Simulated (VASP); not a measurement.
# CdAg in VASP: notebook, part 2 of 2

VASP 6.6.1. Earlier steps stand in the parts before.

### 4 Electric field gradients, PBEsol (17.36 Å³/atom)

This run uses another cell than the first one, of 17.36 Å³/atom.

Input file INCAR:

```
PREC = Accurate
ENCUT = 520
EDIFF = 1E-8
ISMEAR = -1
SIGMA = 0.05
LREAL = False
LASPH = True
NELM = 60
ALGO = Normal
ISIF = 2
LWAVE = False
LCHARG = False
GGA = PS
LEFG = True
NBANDS = 18
```

Input file KPOINTS:

```
regular mesh
0
Gamma
  12 12 12
```

Input file POSCAR:

```
CdAg
1.0
    3.2620217420      0.0000000000      0.0000000000
    0.0000000000      3.2620217420      0.0000000000
    0.0000000000      0.0000000000      3.2620217420
Cd Ag
1 1
Direct
    0.5000000000      0.5000000000      0.5000000000
    0.0000000000      0.0000000000      0.0000000000
```

Potentials or basis: VASP PAW PBE potentials, release 64 (Cd, Ag).

Launch:

```sh
$ cat potpaw_PBE.64/Cd/POTCAR potpaw_PBE.64/Ag/POTCAR > POTCAR
$ mpirun -np 1 vasp_std > vasp.out
```

OUTCAR:

```text
PREC = Accurate
   ENCUT = 520
   EDIFF = 1E-8
   ISMEAR = -1
   LREAL = False
   LASPH = True
   NELM = 60
   ISIF = 2
   GGA = PS

 ion  position               nearest neighbor table
   1  0.500  0.500  0.500-   2 2.82   2 2.82   2 2.82   2 2.82   2 2.82   2 2.82   2 2.82   2 2.82

   2  0.000  0.000  0.000-   1 2.82   1 2.82   1 2.82   1 2.82   1 2.82   1 2.82   1 2.82   1 2.82

  LATTYP: Found a simple cubic cell.
 ALAT       =     3.2620217420

  Lattice vectors:

 A1 = (   3.2620217420,   0.0000000000,   0.0000000000)
 A2 = (   0.0000000000,   3.2620217420,   0.0000000000)
 A3 = (   0.0000000000,   0.0000000000,   3.2620217420)

Analysis of symmetry for initial positions (statically):
=====================================================================
 Subroutine PRICEL returns:
 Original cell was already a primitive cell.

 Routine SETGRP: Setting up the symmetry group for a
 simple cubic supercell.

 Subroutine GETGRP returns: Found 48 space group operations
 (whereof 48 operations were pure point group operations)
 out of a pool of 48 trial point group operations.

The static configuration has the point symmetry O_h .

Analysis of symmetry for dynamics (positions and initial velocities):
=====================================================================
 Subroutine PRICEL returns:
 Original cell was already a primitive cell.

 Routine SETGRP: Setting up the symmetry group for a
 simple cubic supercell.

 Subroutine GETGRP returns: Found 48 space group operations
 (whereof 48 operations were pure point group operations)
 out of a pool of 48 trial point group operations.

The dynamic configuration has the point symmetry O_h .

 Subroutine INISYM returns: Found 48 space group operations
 (whereof 48 operations are pure point group operations),
 and found     1 'primitive' translations

----------------------------------------------------------------------------------------

                                     Primitive cell

  volume of cell :      34.7105

  direct lattice vectors                    reciprocal lattice vectors
     3.262021742  0.000000000  0.000000000     0.306558349  0.000000000  0.000000000
     0.000000000  3.262021742  0.000000000     0.000000000  0.306558349  0.000000000
     0.000000000  0.000000000  3.262021742     0.000000000  0.000000000  0.306558349

  length of vectors
     3.262021742  3.262021742  3.262021742     0.306558349  0.306558349  0.306558349

  position of ions in fractional coordinates (direct lattice)
     0.500000000  0.500000000  0.500000000
     0.000000000  0.000000000  0.000000000

  ion indices of the primitive-cell ions
   primitive index   ion index
                 1           1
                 2           2

----------------------------------------------------------------------------------------

 KPOINTS: regular mesh
[... 71 lines left out ...]
   NSW    =      0    number of steps for IOM
   IBRION =     -1    ionic relax: 0-MD 1-quasi-New 2-CG
   NFREE  =      0    steps in history (QN), initial steepest desc. (CG)
   ISIF   =      2    stress and relaxation
   ISYM   =      2    0-nonsym 1-usesym 2-fastsym
   POTIM  = 0.5000    time-step for ionic-motion
   TEBEG  =    0.0;   TEEND  =   0.0 temperature during run
   PSTRESS=    0.0 pullay stress
   NELECT =      23.0000    total number of electrons
   NUPDOWN=      -1.0000    fix difference up-down
   EMIN   =  10.00;   EMAX   =-10.00  energy-range for DOS
   EFERMI =   0.00;   METHOD = LEGACY
   ISMEAR =    -1;   SIGMA  =   0.05  broadening in eV -4-tet -1-fermi 0-gaus
   EFERMI_NEDOS =   21; number of points for ismear=-14 and -15
   IALGO  =     38    algorithm
   IMIX   =      4    mixing-type and parameters
     AMIX     =   0.40;   BMIX     =  1.00
     AMIX_MAG =   1.60;   BMIX_MAG =  1.00
  volume/ion in A,a.u.               =      17.36       117.12
  Fermi-wavevector in a.u.,A,eV,Ry     =   1.427241  2.697094 27.715290  2.037016
  Thomas-Fermi vector in A             =   2.547432
   LORBIT       =      0    0 simple, 1 ext, 2 COOP (PROOUT), +10 PAW based schemes
   GGA     = PS    functional components
   LHFCALC =     F    Hartree Fock is set to
   AEXX    =    0.0000 exact exchange contribution
   IVDW    =     0    specifies the selected vdW correction
   LEPSILON=     F    determine dielectric tensor
   LRPA    =     F    only Hartree local field effects (RPA)
 non-spin polarized calculation
  energy-cutoff  :      520.00
  volume of cell :       34.71
 maximum number of plane-waves:       968
   NGX = 13   NGY = 13   NGZ = 13

 number of electron      22.9999991 magnetization

 Free energy of the ion-electron system (eV)
  ---------------------------------------------------
  ext. energy  EPLUGINS =         0.00000000
  ---------------------------------------------------
  free energy    TOTEN  =        -4.62710509 eV

  energy without entropy =       -4.62264474  energy(sigma->0) =       -4.62487492

 E-fermi :   6.3082     XC(G=0): -12.3816

 val. band max:        6.2806259822   @ k =   0.5000   0.4167   0.2500
 cond. band min:       6.3188402240   @ k =   0.5000   0.3333   0.3333
 fundamental gap:      0.0382142418
 Fermi energy:         6.3082331223

 k-point     1 :       0.0000    0.0000    0.0000
  band No.  band energies     occupation
      1      -3.3018      2.00000
      2      -3.3018      2.00000
      3      -2.9800      2.00000
      4      -2.4620      2.00000
      5      -2.4620      2.00000
      6      -2.4620      2.00000
[... 481 lines left out ...]
      5      -2.2395      2.00000
      6       0.1626      2.00000
[... 10 lines left out ...]
     17      19.0015      0.00000
     18      19.7163      0.00000

 [... further k-points ...]

------------------------ aborting loop because EDIFF is reached ----------------------------------------

  FORCE on cell =-STRESS in cart. coord.  units (eV):
  Direction    XX          YY          ZZ          XY          YZ          ZX
  --------------------------------------------------------------------------------------
  -------------------------------------------------------------------------------------
  Total        1.1312431      1.1312431      1.1312431      0.0000000     -0.0000000      0.0000000
  in kB       52.2162872     52.2162872     52.2162872      0.0000000     -0.0000000      0.0000000
  external PRESSURE =      52.2162872 kB  Pullay stress =       0.0000000 kB

 VOLUME and BASIS-vectors are now :
 -----------------------------------------------------------------------------
  energy-cutoff  :      520.00
  volume of cell :       34.71
      direct lattice vectors                 reciprocal lattice vectors
     3.262021742  0.000000000  0.000000000     0.306558349  0.000000000  0.000000000
     0.000000000  3.262021742  0.000000000     0.000000000  0.306558349  0.000000000
     0.000000000  0.000000000  3.262021742     0.000000000  0.000000000  0.306558349

 POSITION                                       TOTAL-FORCE (eV/Angst)
 -----------------------------------------------------------------------------------
      1.63101      1.63101      1.63101         0.000000      0.000000      0.000000
      0.00000      0.00000      0.00000         0.000000      0.000000      0.000000
 -----------------------------------------------------------------------------------
    total drift:                                0.000000      0.000000     -0.000000

  FREE ENERGIE OF THE ION-ELECTRON SYSTEM (eV)
  ---------------------------------------------------
  free  energy   TOTEN  =        -4.6271050946 eV

  energy  without entropy=       -4.6226447439  energy(sigma->0) =       -4.62487492

 Electric field gradients (V/A^2)
---------------------------------------------------------------------
 ion       V_xx      V_yy      V_zz      V_xy      V_xz      V_yz
---------------------------------------------------------------------
   1      -0.000     0.000    -0.000     0.000     0.000    -0.000
   2       0.000     0.000     0.000     0.000    -0.000    -0.000
---------------------------------------------------------------------

 Electric field gradients after diagonalization (V/A^2)
 (convention: |V_zz| > |V_xx| > |V_yy|)
----------------------------------------------------------------------
 ion       V_xx      V_yy      V_zz     asymmetry (V_yy - V_xx)/ V_zz
----------------------------------------------------------------------
   1      -0.000     0.000    -0.000      -0.470
   2       0.000     0.000     0.000      -0.034
----------------------------------------------------------------------

           NMR quadrupolar parameters

 Cq : quadrupolar parameter    Cq=e*Q*V_zz/h
 eta: asymmetry parameters     (V_yy - V_xx)/ V_zz
 Q  : nuclear electric quadrupole moment in mb (millibarn)
----------------------------------------------------------------------
 ion       Cq(MHz)       eta       Q (mb)
----------------------------------------------------------------------
   1      -0.000      -0.470       1.000
   2       0.000      -0.034       1.000
----------------------------------------------------------------------
```

It took 49 s on 1 thread of Intel Xeon 8259CL, shared host; peak memory 0.18 GiB.

Results:

* Free energy: -4.6271 eV
* Pressure: 5.2 GPa
* Band gap on the k mesh: zero (an odd number of electrons rules out a gap without spin polarisation)
* Largest electric field gradient by atom: zero within the noise of the run

Caveat: the cell stands under pressure; the PAW data sets were made with another functional, which shifts forces and pressure a little.
